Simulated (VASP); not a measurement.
# KCa4 in VASP: relaxation of the atoms with PBEsol

Aim: the relaxation of the atoms of KCa4 with PBEsol.

All numbers are computed with VASP 6.6.1; they aren't measurements. Logs are shortened: lines on timing, memory, paths and dates and some standing lists are left out, and cuts for length are marked.

## (1) The cell of the first run

The cell holds a slab with vacuum, 5 atoms: a = 4.323 Å, b = 4.323 Å, c = 25.485 Å, α = 90.00°, β = 90.00°, γ = 90.00°.

## (2) Relaxation of the atoms, PBEsol

The input, INCAR:

```
SYSTEM = KCa4
PREC = Accurate
ENCUT = 520
EDIFF = 1E-6
ISMEAR = 0
SIGMA = 0.1
LREAL = .False.
LASPH = .True.
NELM = 80
ALGO = Normal
ISIF = 2
LWAVE = .False.
LCHARG = .False.
LDIPOL = .True.
IDIPOL = 3
DIPOL = 0.5 0.5 0.515
GGA = PS
IBRION = 2
NSW = 90
EDIFFG = -0.03
```

The input, KPOINTS:

```
Automatic mesh
0
Gamma
  7 7 1
  0 0 0
```

The input, POSCAR:

```
KCa4
1.0
    4.3230136922      0.0000000000      0.0000000000
    0.0000000000      4.3230136922      0.0000000000
    0.0000000000      0.0000000000     25.4845205383
Ca K
4 1
Selective dynamics
Direct
    0.5000000000      0.5000000000      0.3335358022  F F F
    0.0000000000      0.0000000000      0.4183522633  F F F
    0.5000000000      0.5000000000      0.5001028060  T T T
    0.0000000000      0.0000000000      0.5868893942  T T T
    0.0000000000      0.0000000000      0.7359995176  T T T
```

Potentials or basis: VASP PAW PBE potentials, release 64 (Ca_sv, K_sv).

On the command line:

```bash
> cat potpaw_PBE.64/Ca_sv/POTCAR potpaw_PBE.64/K_sv/POTCAR > POTCAR
> mpirun -np 1 vasp_std > vasp.out
```

OUTCAR:

```text
SYSTEM = KCa4
   PREC = Accurate
   ENCUT = 520
   EDIFF = 1E-6
   ISMEAR = 0
   LREAL = .False.
   LASPH = .True.
   NELM = 80
   ISIF = 2
   GGA = PS
   IBRION = 2
   NSW = 90
   EDIFFG = -0.03

 ion  position               nearest neighbor table
   1  0.500  0.500  0.334-
   2  0.000  0.000  0.418-
   3  0.500  0.500  0.500-
   4  0.000  0.000  0.587-
   5  0.000  0.000  0.736-

  LATTYP: Found a simple tetragonal cell.
 ALAT       =     4.3230136922
 C/A-ratio  =     5.8950820776

  Lattice vectors:

 A1 = (   4.3230136922,   0.0000000000,   0.0000000000)
 A2 = (   0.0000000000,   4.3230136922,   0.0000000000)
 A3 = (   0.0000000000,   0.0000000000,  25.4845205383)

Analysis of symmetry for initial positions (statically):
=====================================================================
 Subroutine PRICEL returns:
 Original cell was already a primitive cell.

 Routine SETGRP: Setting up the symmetry group for a
 simple tetragonal supercell.

 Subroutine GETGRP returns: Found  8 space group operations
 (whereof  8 operations were pure point group operations)
 out of a pool of 16 trial point group operations.

The static configuration has the point symmetry C_4v.

Analysis of symmetry for dynamics (positions and initial velocities):
=====================================================================
 Subroutine PRICEL returns:
 Original cell was already a primitive cell.

 Routine SETGRP: Setting up the symmetry group for a
 simple tetragonal supercell.

 Subroutine GETGRP returns: Found  8 space group operations
 (whereof  8 operations were pure point group operations)
 out of a pool of 16 trial point group operations.

The dynamic configuration has the point symmetry C_4v.

Analysis of constrained symmetry for selective dynamics:
=====================================================================
 Subroutine PRICEL returns:
 Original cell was already a primitive cell.

 Routine SETGRP: Setting up the symmetry group for a
 simple tetragonal supercell.

 Subroutine GETGRP returns: Found  8 space group operations
 (whereof  8 operations were pure point group operations)
 out of a pool of 16 trial point group operations.

The constrained configuration has the point symmetry C_4v.

 Subroutine INISYM returns: Found  8 space group operations
 (whereof  8 operations are pure point group operations),
 and found     1 'primitive' translations

----------------------------------------------------------------------------------------

                                     Primitive cell

  volume of cell :     476.2661

  direct lattice vectors                    reciprocal lattice vectors
     4.323013692  0.000000000  0.000000000     0.231320109  0.000000000  0.000000000
     0.000000000  4.323013692  0.000000000     0.000000000  0.231320109  0.000000000
     0.000000000  0.000000000 25.484520538     0.000000000  0.000000000  0.039239506

  length of vectors
     4.323013692  4.323013692 25.484520538     0.231320109  0.231320109  0.039239506

  position of ions in fractional coordinates (direct lattice)
     0.500000000  0.500000000  0.333535802
     0.000000000  0.000000000  0.418352263
     0.500000000  0.500000000  0.500102806
     0.000000000  0.000000000  0.586889394
     0.000000000  0.000000000  0.735999518

  ion indices of the primitive-cell ions
   primitive index   ion index
                 1           1
                 2           2
                 3           3
                 4           4
                 5           5

----------------------------------------------------------------------------------------

 KPOINTS: Automatic mesh

Automatic generation of k-mesh.
 Grid dimensions read from file:
 generate k-points for:    7    7    1

 Generating k-lattice:

  Cartesian coordinates                     Fractional coordinates (reciprocal lattice)
     0.033045730  0.000000000  0.000000000     0.142857143  0.000000000  0.000000000
     0.000000000  0.033045730  0.000000000     0.000000000  0.142857143  0.000000000
     0.000000000  0.000000000  0.039239506     0.000000000  0.000000000  1.000000000

  Length of vectors
     0.033045730  0.033045730  0.039239506

  Shift w.r.t. Gamma in fractional coordinates (k-lattice)
     0.000000000  0.000000000  0.000000000

 Subroutine IBZKPT returns following result:
 ===========================================

 Found     10 irreducible k-points:

 Following reciprocal coordinates:
            Coordinates               Weight
  0.000000  0.000000  0.000000      1.000000
  0.142857  0.000000  0.000000      4.000000
  0.285714  0.000000  0.000000      4.000000
  0.428571  0.000000  0.000000      4.000000
  0.142857  0.142857  0.000000      4.000000
  0.285714  0.142857  0.000000      8.000000
  0.428571  0.142857  0.000000      8.000000
  0.285714  0.285714  0.000000      4.000000
  0.428571  0.285714  0.000000      8.000000
  0.428571  0.428571  0.000000      4.000000
   k-points           NKPTS =     10   k-points in BZ     NKDIM =     10   number of bands    NBANDS=     29
   number of dos      NEDOS =    301   number of ions     NIONS =      5
   total plane-waves  NPLWV = 196608
   dimension x,y,z NGX =    32 NGY =   32 NGZ =  192
   dimension x,y,z NGXF=    64 NGYF=   64 NGZF=  384
   ions per type =               4   1
   NGX,Y,Z   is equivalent  to a cutoff of  12.31, 12.31, 12.52 a.u.
   NGXF,Y,Z  is equivalent  to a cutoff of  24.61, 24.61, 25.05 a.u.
 SYSTEM =  KCa4
   PREC   = accura    normal or accurate (medium, high low for compatibility)
   ISTART =      0    job   : 0-new  1-cont  2-samecut
   ICHARG =      2    charge: 1-file 2-atom 10-const
   ISPIN  =      1    spin polarized calculation?
   LNONCOLLINEAR =      F non collinear calculations
   LSORBIT =      F    spin-orbit coupling
   LASPH  =      T    aspherical Exc in radial PAW
   ENCUT  =  520.0 eV  38.22 Ry    6.18 a.u.   8.04  8.04 47.38*2*pi/ulx,y,z
   NELM   =     80;   NELMIN=  2; NELMDL= -5     # of ELM steps
   EDIFF  = 0.1E-05   stopping-criterion for ELM
   LREAL  =      F    real-space projection
   EDIFFG = -.3E-01   stopping-criterion for IOM
   NSW    =     90    number of steps for IOM
   IBRION =      2    ionic relax: 0-MD 1-quasi-New 2-CG
   NFREE  =      1    steps in history (QN), initial steepest desc. (CG)
   ISIF   =      2    stress and relaxation
   ISYM   =      2    0-nonsym 1-usesym 2-fastsym
   POTIM  = 0.5000    time-step for ionic-motion
   TEBEG  =    0.0;   TEEND  =   0.0 temperature during run
   PSTRESS=    0.0 pullay stress
   NELECT =      49.0000    total number of electrons
   NUPDOWN=      -1.0000    fix difference up-down
   EMIN   =  10.00;   EMAX   =-10.00  energy-range for DOS
   EFERMI =   0.00;   METHOD = LEGACY
   ISMEAR =     0;   SIGMA  =   0.10  broadening in eV -4-tet -1-fermi 0-gaus
   EFERMI_NEDOS =   21; number of points for ismear=-14 and -15
   IALGO  =     38    algorithm
   IMIX   =      4    mixing-type and parameters
     AMIX     =   0.40;   BMIX     =  1.00
     AMIX_MAG =   1.60;   BMIX_MAG =  1.00
  volume/ion in A,a.u.               =      95.25       642.80
  Fermi-wavevector in a.u.,A,eV,Ry     =   0.767109  1.449625  8.006429  0.588456
  Thomas-Fermi vector in A             =   1.867594
   LORBIT       =      0    0 simple, 1 ext, 2 COOP (PROOUT), +10 PAW based schemes
   GGA     = PS    functional components
   LHFCALC =     F    Hartree Fock is set to
   AEXX    =    0.0000 exact exchange contribution
   IVDW    =     0    specifies the selected vdW correction
   LEPSILON=     F    determine dielectric tensor
   LRPA    =     F    only Hartree local field effects (RPA)
 conjugate gradient relaxation of ions
 non-spin polarized calculation
 Gauss-broadening in eV      SIGMA  =   0.10
  energy-cutoff  :      520.00
  volume of cell :      476.27
 maximum number of plane-waves:     12898
   NGX = 17   NGY = 17   NGZ = 95

--------------------------------------- Ionic step        1  -------------------------------------------

 number of electron      49.0000004 magnetization

 Free energy of the ion-electron system (eV)
  ---------------------------------------------------
  ext. energy  EPLUGINS =         0.00000000
  ---------------------------------------------------
  free energy    TOTEN  =        -8.37869577 eV

  energy without entropy =       -8.35171515  energy(sigma->0) =       -8.36520546

------------------------ aborting loop because EDIFF is reached ----------------------------------------

  FORCE on cell =-STRESS in cart. coord.  units (eV):
  Direction    XX          YY          ZZ          XY          YZ          ZX
  --------------------------------------------------------------------------------------
  -------------------------------------------------------------------------------------
  Total       -1.6326953     -1.6326953      0.6671276      0.0000000     -0.0000000      0.0000000
  in kB       -5.4924489     -5.4924489      2.2442427      0.0000000     -0.0000000      0.0000000
  external PRESSURE =      -2.9135517 kB  Pullay stress =       0.0000000 kB
[... 98 lines left out ...]
  FREE ENERGIE OF THE ION-ELECTRON SYSTEM (eV)
  ---------------------------------------------------
  free  energy   TOTEN  =        -8.3814826986 eV

  energy  without entropy=       -8.3540105993  energy(sigma->0) =       -8.36774665

 dipolmoment           0.000000      0.000000      0.006674 electrons x Angstroem

[... ionic steps 4 to 7 ...]

--------------------------------------- Ionic step        8  -------------------------------------------

 number of electron      49.0000003 magnetization

------------------------ aborting loop because EDIFF is reached ----------------------------------------
[... 73 lines left out ...]
--------------------------------------- Ionic step       10  -------------------------------------------

 number of electron      49.0000002 magnetization

 dipolmoment           0.000000      0.000000     -0.030919 electrons x Angstroem

 Free energy of the ion-electron system (eV)
  ---------------------------------------------------
  ext. energy  EPLUGINS =         0.00000000
  ---------------------------------------------------
  free energy    TOTEN  =        -8.39169735 eV

  energy without entropy =       -8.36549000  energy(sigma->0) =       -8.37859367

 E-fermi :  -0.5741     XC(G=0):  -4.3642

 val. band max:       -0.6204890977   @ k =   0.1429   0.1429   0.0000
 cond. band min:      -0.5328553735   @ k =   0.2857   0.2857   0.0000
 fundamental gap:      0.0876337242
 Fermi energy:        -0.5741101276

 k-point     1 :       0.0000    0.0000    0.0000
  band No.  band energies     occupation
      1     -43.1052      2.00000
      2     -43.0476      2.00000
      3     -42.3165      2.00000
      4     -42.2487      2.00000
      5     -32.8342      2.00000
      6     -24.1837      2.00000
[... 309 lines left out ...]
     28      -0.0566      0.00000
     29       0.2419      0.00000

------------------------ aborting loop because EDIFF is reached ----------------------------------------

 vacuum level on the upper side and lower side of the slab       (xc-potential included)        -0.587        -0.235

  FORCE on cell =-STRESS in cart. coord.  units (eV):
  Direction    XX          YY          ZZ          XY          YZ          ZX
  --------------------------------------------------------------------------------------
  -------------------------------------------------------------------------------------
  Total       -1.7212379     -1.7212379      0.1378404      0.0000000      0.0000000      0.0000000
  in kB       -5.7903097     -5.7903097      0.4637004      0.0000000      0.0000000      0.0000000
  external PRESSURE =      -3.7056397 kB  Pullay stress =       0.0000000 kB
[... 20 lines left out ...]
  FREE ENERGIE OF THE ION-ELECTRON SYSTEM (eV)
  ---------------------------------------------------
  free  energy   TOTEN  =        -8.3916973503 eV

  energy  without entropy=       -8.3654899964  energy(sigma->0) =       -8.37859367

 reached required accuracy - stopping structural energy minimisation

 vacuum level on the upper side and lower side of the slab         1.491         1.851
```

It took 19 min on 1 thread of Intel Xeon Platinum 8488C (Sapphire Rapids), shared host; peak memory 0.54 GiB.

Results:

* Free energy: -8.3917 eV
* Energy gained by relaxing: 2.6 meV/atom
* Ionic steps: 10
* Band gap on the k mesh: zero (an odd number of electrons rules out a gap without spin polarisation)

Step by step:
```csv
step,energy change (eV),largest force on free atoms (eV/Å),pressure (GPa)
1,0.0000,0.1085,-0.29
2,-0.0008,0.1040,-0.29
3,-0.0028,0.0906,-0.29
4,-0.0059,0.0662,-0.29
5,-0.0084,0.0486,-0.28
6,-0.0090,0.0328,-0.29
7,-0.0095,0.0475,-0.30
8,-0.0101,0.0432,-0.31
9,-0.0115,0.0319,-0.33
10,-0.0130,0.0084,-0.37
```

Final structure:
```cif
data_structure
_symmetry_space_group_name_H-M 'P 1'
_symmetry_Int_Tables_number 1
_cell_length_a 4.3230
_cell_length_b 4.3230
_cell_length_c 25.4845
_cell_angle_alpha 90.000
_cell_angle_beta 90.000
_cell_angle_gamma 90.000
_cell_volume 476.27
loop_
_atom_site_label
_atom_site_type_symbol
_atom_site_fract_x
_atom_site_fract_y
_atom_site_fract_z
_atom_site_occupancy
Ca1 Ca 0.50000 0.50000 0.33354 1
Ca2 Ca 0.00000 0.00000 0.41835 1
Ca3 Ca 0.50000 0.50000 0.50032 1
Ca4 Ca 0.00000 0.00000 0.58910 1
K1 K 0.00000 0.00000 0.74670 1
```

Caveat: the PAW data sets were made with another functional, which shifts forces and pressure a little.

The gap in the log of VASP goes by the Fermi energy; the results here count the filled bands.